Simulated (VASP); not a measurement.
# TaOs3 (P-6m2) in VASP: notebook

The runs below take TaOs3 through single point, with r2SCAN+D4.

Program: VASP 6.6.1. These are calculated values, not measurements. Logs are shortened: lines on timing, memory, paths and dates and some standing lists are left out, and cuts for length are marked.

**1. The crystal as given**

The structure is hexagonal, space group P-6m2 (No. 187). The conventional cell has a = 2.788 Å, b = 2.788 Å, c = 9.087 Å, α = 90.00°, β = 90.00°, γ = 120.00°. Ta (site symmetry -6m2) has 6 Ta at 2.79 Å and 6 Os at 2.89 Å as nearest neighbours. Around Os (site symmetry -6m2) lie 12 Os at 2.68 to 2.79 Å. Os (site symmetry 3m) is surrounded by 9 Os at 2.68 to 2.79 Å and 3 Ta at 2.89 Å.

The cell comes from a database or a generator and needn't be the stable form of this composition.

**2. Single point, r2SCAN+D4**

POSCAR reads:

```
TaOs3
1.0
    2.7876460000      0.0000000000      0.0000000000
   -1.3938230000      2.4141720000      0.0000000000
    0.0000000000      0.0000000000      9.0869870000
Ta Os
1 3
Direct
    0.6666666667      0.3333333333      0.0000000000
    0.6666666667      0.3333333333      0.5000000000
    0.3333333333      0.6666666667      0.2647860000
    0.3333333333      0.6666666667      0.7352140000
```

INCAR.step1 reads:

```
PREC     = Accurate       # precision mode
ENCUT    = 520            # plane-wave cutoff, eV
ISMEAR   = 1              # smearing method
SIGMA    = 0.05           # smearing width, eV
LREAL    = F              # projectors in reciprocal space
LASPH    = T              # aspherical terms in the spheres
NELM     = 60             # most SCF steps
NBANDS   = 26             # bands
GGA      = PE             # functional
ALGO     = Normal         # electronic algorithm
EDIFF    = 1E-4           # SCF threshold, eV
LWAVE    = T              # write WAVECAR
LCHARG   = F              # write CHGCAR
```

INCAR.step2 reads:

```
PREC     = Accurate       # precision mode
ENCUT    = 520            # plane-wave cutoff, eV
EDIFF    = 1E-6           # SCF threshold, eV
ISMEAR   = 1              # smearing method
SIGMA    = 0.05           # smearing width, eV
LREAL    = F              # projectors in reciprocal space
LASPH    = T              # aspherical terms in the spheres
NELM     = 60             # most SCF steps
ALGO     = Normal         # electronic algorithm
ISIF     = 2              # what is computed and relaxed
LWAVE    = F              # write WAVECAR
LCHARG   = F              # write CHGCAR
METAGGA  = R2SCAN         # meta-GGA
LMIXTAU  = T            
IVDW     = 13             # dispersion correction
VDW_S6   = 1.0          
VDW_S8   = 0.6018749    
VDW_A1   = 0.51559235   
VDW_A2   = 5.77342911   
NBANDS   = 26             # bands
ISTART   = 1
```

KPOINTS reads:

```
regular mesh
0
Gamma
  7 7 2
```

Potentials or basis: VASP PAW PBE potentials, release 64 (Ta_pv, Os).

Started as:

```bash
$ cat potpaw_PBE.64/Ta_pv/POTCAR potpaw_PBE.64/Os/POTCAR > POTCAR
$ cp INCAR.step1 INCAR
$ mpirun -np 1 vasp_std > vasp.out
$ cp INCAR.step2 INCAR
$ mpirun -np 1 vasp_std > vasp.out
```

OUTCAR:

```text
PREC = Accurate
   ENCUT = 520
   EDIFF = 1E-6
   ISMEAR = 1
   LREAL = F
   LASPH = T
   NELM = 60
   ISIF = 2
   METAGGA = R2SCAN
   IVDW = 13
   ISTART = 1

 ion  position               nearest neighbor table
   1  0.667  0.333  0.000-   3 2.89   4 2.89   3 2.89   4 2.89   3 2.89   4 2.89
   2  0.667  0.333  0.500-   3 2.68   4 2.68   3 2.68   4 2.68   3 2.68   4 2.68
   3  0.333  0.667  0.265-   2 2.68   2 2.68   2 2.68   1 2.89   1 2.89   1 2.89
   4  0.333  0.667  0.735-   2 2.68   2 2.68   2 2.68   1 2.89   1 2.89   1 2.89

  LATTYP: Found a hexagonal cell.
 ALAT       =     2.7876460000
 C/A-ratio  =     3.2597349161

  Lattice vectors:

 A1 = (   2.7876460000,   0.0000000000,   0.0000000000)
 A2 = (  -1.3938230000,   2.4141720000,   0.0000000000)
 A3 = (   0.0000000000,   0.0000000000,   9.0869870000)

Analysis of symmetry for initial positions (statically):
=====================================================================
 Subroutine PRICEL returns:
 Original cell was already a primitive cell.

 Routine SETGRP: Setting up the symmetry group for a
 hexagonal supercell.

 Subroutine GETGRP returns: Found 12 space group operations
 (whereof 12 operations were pure point group operations)
 out of a pool of 24 trial point group operations.

The static configuration has the point symmetry D_3h.

Analysis of symmetry for dynamics (positions and initial velocities):
=====================================================================
 Subroutine PRICEL returns:
 Original cell was already a primitive cell.

 Routine SETGRP: Setting up the symmetry group for a
 hexagonal supercell.

 Subroutine GETGRP returns: Found 12 space group operations
 (whereof 12 operations were pure point group operations)
 out of a pool of 24 trial point group operations.

The dynamic configuration has the point symmetry D_3h.

 Subroutine INISYM returns: Found 12 space group operations
 (whereof 12 operations are pure point group operations),
 and found     1 'primitive' translations

----------------------------------------------------------------------------------------

                                     Primitive cell

  volume of cell :      61.1541

  direct lattice vectors                    reciprocal lattice vectors
     2.787646000  0.000000000  0.000000000     0.358725606  0.207110347  0.000000000
    -1.393823000  2.414172000  0.000000000     0.000000000  0.414220693  0.000000000
     0.000000000  0.000000000  9.086987000     0.000000000  0.000000000  0.110047478

  length of vectors
[... 81 lines left out ...]
   IBRION =     -1    ionic relax: 0-MD 1-quasi-New 2-CG
   NFREE  =      0    steps in history (QN), initial steepest desc. (CG)
   ISIF   =      2    stress and relaxation
   ISYM   =      2    0-nonsym 1-usesym 2-fastsym
   POTIM  = 0.5000    time-step for ionic-motion
   TEBEG  =    0.0;   TEEND  =   0.0 temperature during run
   PSTRESS=    0.0 pullay stress
   NELECT =      35.0000    total number of electrons
   NUPDOWN=      -1.0000    fix difference up-down
   EMIN   =  10.00;   EMAX   =-10.00  energy-range for DOS
   EFERMI =   0.00;   METHOD = LEGACY
   ISMEAR =     1;   SIGMA  =   0.05  broadening in eV -4-tet -1-fermi 0-gaus
   EFERMI_NEDOS =   21; number of points for ismear=-14 and -15
   IALGO  =     38    algorithm
   IMIX   =      4    mixing-type and parameters
     AMIX     =   0.40;   BMIX     =  1.00
     AMIX_MAG =   1.60;   BMIX_MAG =  1.00
  volume/ion in A,a.u.               =      15.29       103.17
  Fermi-wavevector in a.u.,A,eV,Ry     =   1.359217  2.568548 25.136383  1.847472
  Thomas-Fermi vector in A             =   2.485984
   LORBIT       =      0    0 simple, 1 ext, 2 COOP (PROOUT), +10 PAW based schemes
   METAGGA = R2SCAN    functional components
   LHFCALC =     F    Hartree Fock is set to
   AEXX    =    0.0000 exact exchange contribution
   IVDW    =    13    specifies the selected vdW correction
   LEPSILON=     F    determine dielectric tensor
   LRPA    =     F    only Hartree local field effects (RPA)
 non-spin polarized calculation
 Methfessel and Paxton  Order N= 1 SIGMA  =   0.05
  energy-cutoff  :      520.00
  volume of cell :       61.15
 maximum number of plane-waves:      1660
 NGX is ok and might be reduce to    24
   NGX = 11   NGY = 11   NGZ = 33

 number of electron      35.0000002 magnetization

 Free energy of the ion-electron system (eV)
  ---------------------------------------------------
  ext. energy  EPLUGINS =         0.00000000
  ---------------------------------------------------
  free energy    TOTEN  =      -207.46074721 eV

  energy without entropy =     -207.46106138  energy(sigma->0) =     -207.46085193

 E-fermi :   7.7599     XC(G=0): -14.7841

 val. band max:        7.7363939302   @ k =   0.4286   0.0000   0.5000
 cond. band min:       7.8043779813   @ k =   0.2857  -0.0000   0.5000
 fundamental gap:      0.0679840511
 Fermi energy:         7.7598786066

 k-point     1 :       0.0000    0.0000    0.0000
  band No.  band energies     occupation
      1     -27.5088      2.00000
      2     -26.6312      2.00000
      3     -26.6312      2.00000
      4      -2.7591      2.00000
      5      -0.4440      2.00000
      6      -0.1481      2.00000
[... 453 lines left out ...]
     25      14.8080      0.00000
     26      15.2975      0.00000

------------------------ aborting loop because EDIFF is reached ----------------------------------------

  DFT-D4 for vdW energy calculation

  Edisp (eV):   -0.71711

  FORCE on cell =-STRESS in cart. coord.  units (eV):
  Direction    XX          YY          ZZ          XY          YZ          ZX
  --------------------------------------------------------------------------------------
  -------------------------------------------------------------------------------------
  Total      -3.44785    -3.44785    -3.00228     0.00000     0.00000     0.00000
  in kB     -90.33015   -90.33013   -78.65676     0.00000     0.00000     0.00000
  external pressure =      -86.44 kB  Pullay stress =        0.00 kB

 VOLUME and BASIS-vectors are now :
 -----------------------------------------------------------------------------
  energy-cutoff  :      520.00
  volume of cell :       61.15
      direct lattice vectors                 reciprocal lattice vectors
     2.787646000  0.000000000  0.000000000     0.358725606  0.207110347  0.000000000
    -1.393823000  2.414172000  0.000000000     0.000000000  0.414220693  0.000000000
     0.000000000  0.000000000  9.086987000     0.000000000  0.000000000  0.110047478

 POSITION                                       TOTAL-FORCE (eV/Angst)
 -----------------------------------------------------------------------------------
      1.39382      0.80472      0.00000         0.000000     -0.000000      0.000000
      1.39382      0.80472      4.54349        -0.000000      0.000000      0.000000
     -0.00000      1.60945      2.40611         0.000000      0.000000      0.312791
     -0.00000      1.60945      6.68088         0.000000      0.000000     -0.312791
 -----------------------------------------------------------------------------------
    total drift:                               -0.000000      0.000000      0.000000

  FREE ENERGIE OF THE ION-ELECTRON SYSTEM (eV)
  ---------------------------------------------------
  free  energy   TOTEN  =      -208.1778569975 eV

  energy  without entropy=     -208.1781711683  energy(sigma->0) =     -208.17796172
```

OUTCAR.step1:

```text
PREC = Accurate
   ENCUT = 520
   ISMEAR = 1
   LREAL = F
[... 684 lines left out ...]
      1.39382      0.80472      0.00000         0.000000     -0.000000      0.000000
      1.39382      0.80472      4.54349        -0.000000      0.000000      0.000000
     -0.00000      1.60945      2.40611         0.000000     -0.000000      0.155664
     -0.00000      1.60945      6.68088         0.000000      0.000000     -0.155664
 -----------------------------------------------------------------------------------
    total drift:                               -0.000000      0.000000      0.000000

  FREE ENERGIE OF THE ION-ELECTRON SYSTEM (eV)
  ---------------------------------------------------
  free  energy   TOTEN  =       -45.4584959275 eV

  energy  without entropy=      -45.4584712041  energy(sigma->0) =      -45.45848769
```

Run time: 62 s. Hardware: 1 thread of Intel Xeon 6975P-C (Granite Rapids), shared host; peak memory 0.2 GiB.

Results:

| Quantity | Value |
| --- | --- |
| Free energy | -208.1779 eV |
| Pressure | -8.6 GPa |
| Largest force | 0.313 eV/Å |
| Band gap on the k mesh | none (metal or under the smearing width) |
| Dispersion energy per atom | -0.179 eV |

Forces on the atoms (eV/Å):
```
Ta   0.000  0.000  0.000
Os   0.000  0.000  0.000
Os   0.000  0.000  0.313
Os   0.000  0.000 -0.313
```

Caveat: the k mesh is coarse (spacing up to 0.37 Å⁻¹), so the values aren't converged; the PAW data sets were made with another functional, which shifts forces and pressure a little; pairwise dispersion overbinds metals, which lowers pressure and volume. Spin-orbit coupling is left out, which matters for the levels of Os, Ta.

**3. Single point, r2SCAN+D4**

POSCAR is that of step 2.

INCAR.step1 reads:

```
  PREC = Accurate
  ENCUT = 520
  ISMEAR = 1
  SIGMA = 0.05
  LREAL = F
  LASPH = T
  NELM = 100
  NBANDS = 26
  GGA = PE
  ALGO = Normal
  EDIFF = 1E-4
  LWAVE = T
  LCHARG = F
```

INCAR.step2 reads:

```
  PREC = Accurate
  ENCUT = 520
  EDIFF = 1E-6
  ISMEAR = 1
  SIGMA = 0.05
  LREAL = F
  LASPH = T
  NELM = 100
  ALGO = Normal
  ISIF = 2
  LWAVE = F
  LCHARG = F
  METAGGA = R2SCAN
  LMIXTAU = T
  IVDW = 13
  VDW_S6 = 1.0
  VDW_S8 = 0.6018749
  VDW_A1 = 0.51559235
  VDW_A2 = 5.77342911
  NBANDS = 26
  ISTART = 1
```

KPOINTS reads:

```
Automatic mesh
0
Gamma
  9 9 3
```

Potentials or basis: VASP PAW PBE potentials, release 64 (Ta_pv, Os).

Started as:

```bash
$ cat potpaw_PBE.64/Ta_pv/POTCAR potpaw_PBE.64/Os/POTCAR > POTCAR
$ cp INCAR.step1 INCAR
$ mpirun -np 1 vasp_std > vasp.out
$ cp INCAR.step2 INCAR
$ mpirun -np 1 vasp_std > vasp.out
```

Wall time 92 s (1 thread of Intel Xeon 6975P-C (Granite Rapids), shared host); peak memory 0.21 GiB.

Results (log left out):

```
Free energy                : -208.1847 eV
Pressure                   : -8.5 GPa
Largest force              : 0.142 eV/Å
Band gap on the k mesh     : none (metal or under the smearing width)
Dispersion energy per atom : -0.179 eV
```

Forces in eV/Å, atoms in the order of the input:
```
Ta   0.000  0.000  0.000
Os   0.000  0.000  0.000
Os   0.000  0.000  0.142
Os   0.000  0.000 -0.142
```

Stress tensor (GPa, compression positive):
```
-9.05  0.00  0.00
 0.00 -9.05  0.00
 0.00  0.00 -7.52
```

Levels at points of the mesh, in eV from the Fermi level:
```tsv
k point	band 13	band 14	band 15	band 16	band 17	band 18	band 19	band 20	band 21	band 22
(0.00, 0.00, 0.00)	-2.81	-2.34	-2.34	-1.80	-0.97	-0.97	0.07	0.07	0.08	1.47
```

Caveat: the PAW data sets were made with another functional, which shifts forces and pressure a little; pairwise dispersion overbinds metals, which lowers pressure and volume. Spin-orbit coupling is left out, which matters for the levels of Os, Ta.

**4. Single point, r2SCAN+D4**

POSCAR is that of step 3.

INCAR.step1 reads:

```
SYSTEM = TaOs3
ALGO = Normal
EDIFF = 1E-4
ENCUT = 520
GGA = PE
ISMEAR = 1
LASPH = .True.
LCHARG = .False.
LREAL = .False.
LWAVE = .True.
NBANDS = 26
NELM = 60
PREC = Accurate
SIGMA = 0.05
```

INCAR.step2 reads:

```
SYSTEM = TaOs3
ALGO = Normal
EDIFF = 1E-7
ENCUT = 520
ISIF = 2
ISMEAR = 1
ISTART = 1
IVDW = 13
LASPH = .True.
LCHARG = .False.
LMIXTAU = .True.
LREAL = .False.
LWAVE = .False.
METAGGA = R2SCAN
NBANDS = 26
NELM = 60
PREC = Accurate
SIGMA = 0.05
VDW_A1 = 0.51559235
VDW_A2 = 5.77342911
VDW_S6 = 1.0
VDW_S8 = 0.6018749
```

KPOINTS reads:

```
k-points
0
Gamma
  11 11 3
  0 0 0
```

Started as:

```bash
$ cat potpaw_PBE.64/Ta_pv/POTCAR potpaw_PBE.64/Os/POTCAR > POTCAR
$ cp INCAR.step1 INCAR
$ mpirun -np 1 vasp_std > vasp.out
$ cp INCAR.step2 INCAR
$ mpirun -np 1 vasp_std > vasp.out
```

It took 2.1 min on 1 thread of Intel Xeon 6975P-C (Granite Rapids), shared host; peak memory 0.22 GiB.

Results (log left out):

```yaml
Free_energy: -208.2079 eV
Pressure: -8.2 GPa
Largest_force: 0.348 eV/Å
Band_gap_on_the_k_mesh: none (metal or under the smearing width)
Dispersion_energy_per_atom: -0.179 eV
```

Forces on the atoms (eV/Å):
```
Ta   0.000  0.000  0.000
Os   0.000  0.000  0.000
Os   0.000  0.000  0.348
Os   0.000  0.000 -0.348
```

Stress tensor (GPa, compression positive):
```
-8.08  0.00  0.00
 0.00 -8.08  0.00
 0.00  0.00 -8.52
```

Levels at points of the mesh, in eV from the Fermi level:
| k point | band 15 | band 16 | band 17 | band 18 | band 19 | band 20 |
| --- | --- | --- | --- | --- | --- | --- |
| (0.00, 0.00, 0.00) | -2.15 | -1.70 | -0.81 | -0.81 | 0.18 | 0.18 |

Caveat: the PAW data sets were made with another functional, which shifts forces and pressure a little; pairwise dispersion overbinds metals, which lowers pressure and volume.

**5. The runs side by side**

| k mesh | mesh quality | gap on the mesh (eV) | pressure (GPa) | largest force (eV/Å) |
| --- | --- | --- | --- | --- |
| 7 × 7 × 2 | coarse | none | -8.6 | 0.31 |
| 9 × 9 × 3 | not flagged | none | -8.5 | 0.14 |
| 11 × 11 × 3 | not flagged | none | -8.2 | 0.35 |

Alike in all rows: task single point; level r2SCAN+D4; potentials or basis VASP PAW PBE potentials, release 64 (Ta_pv, Os); no spin polarisation; cell as given; cutoff (eV) 520; smearing methfessel-paxton 0.05 eV.

Caveats: some runs use coarse meshes; the PAW data sets were made with another functional, which shifts forces and pressure a little; pairwise dispersion overbinds metals, which lowers pressure and volume.

Absolute energies hang on the potentials; compare differences alone.
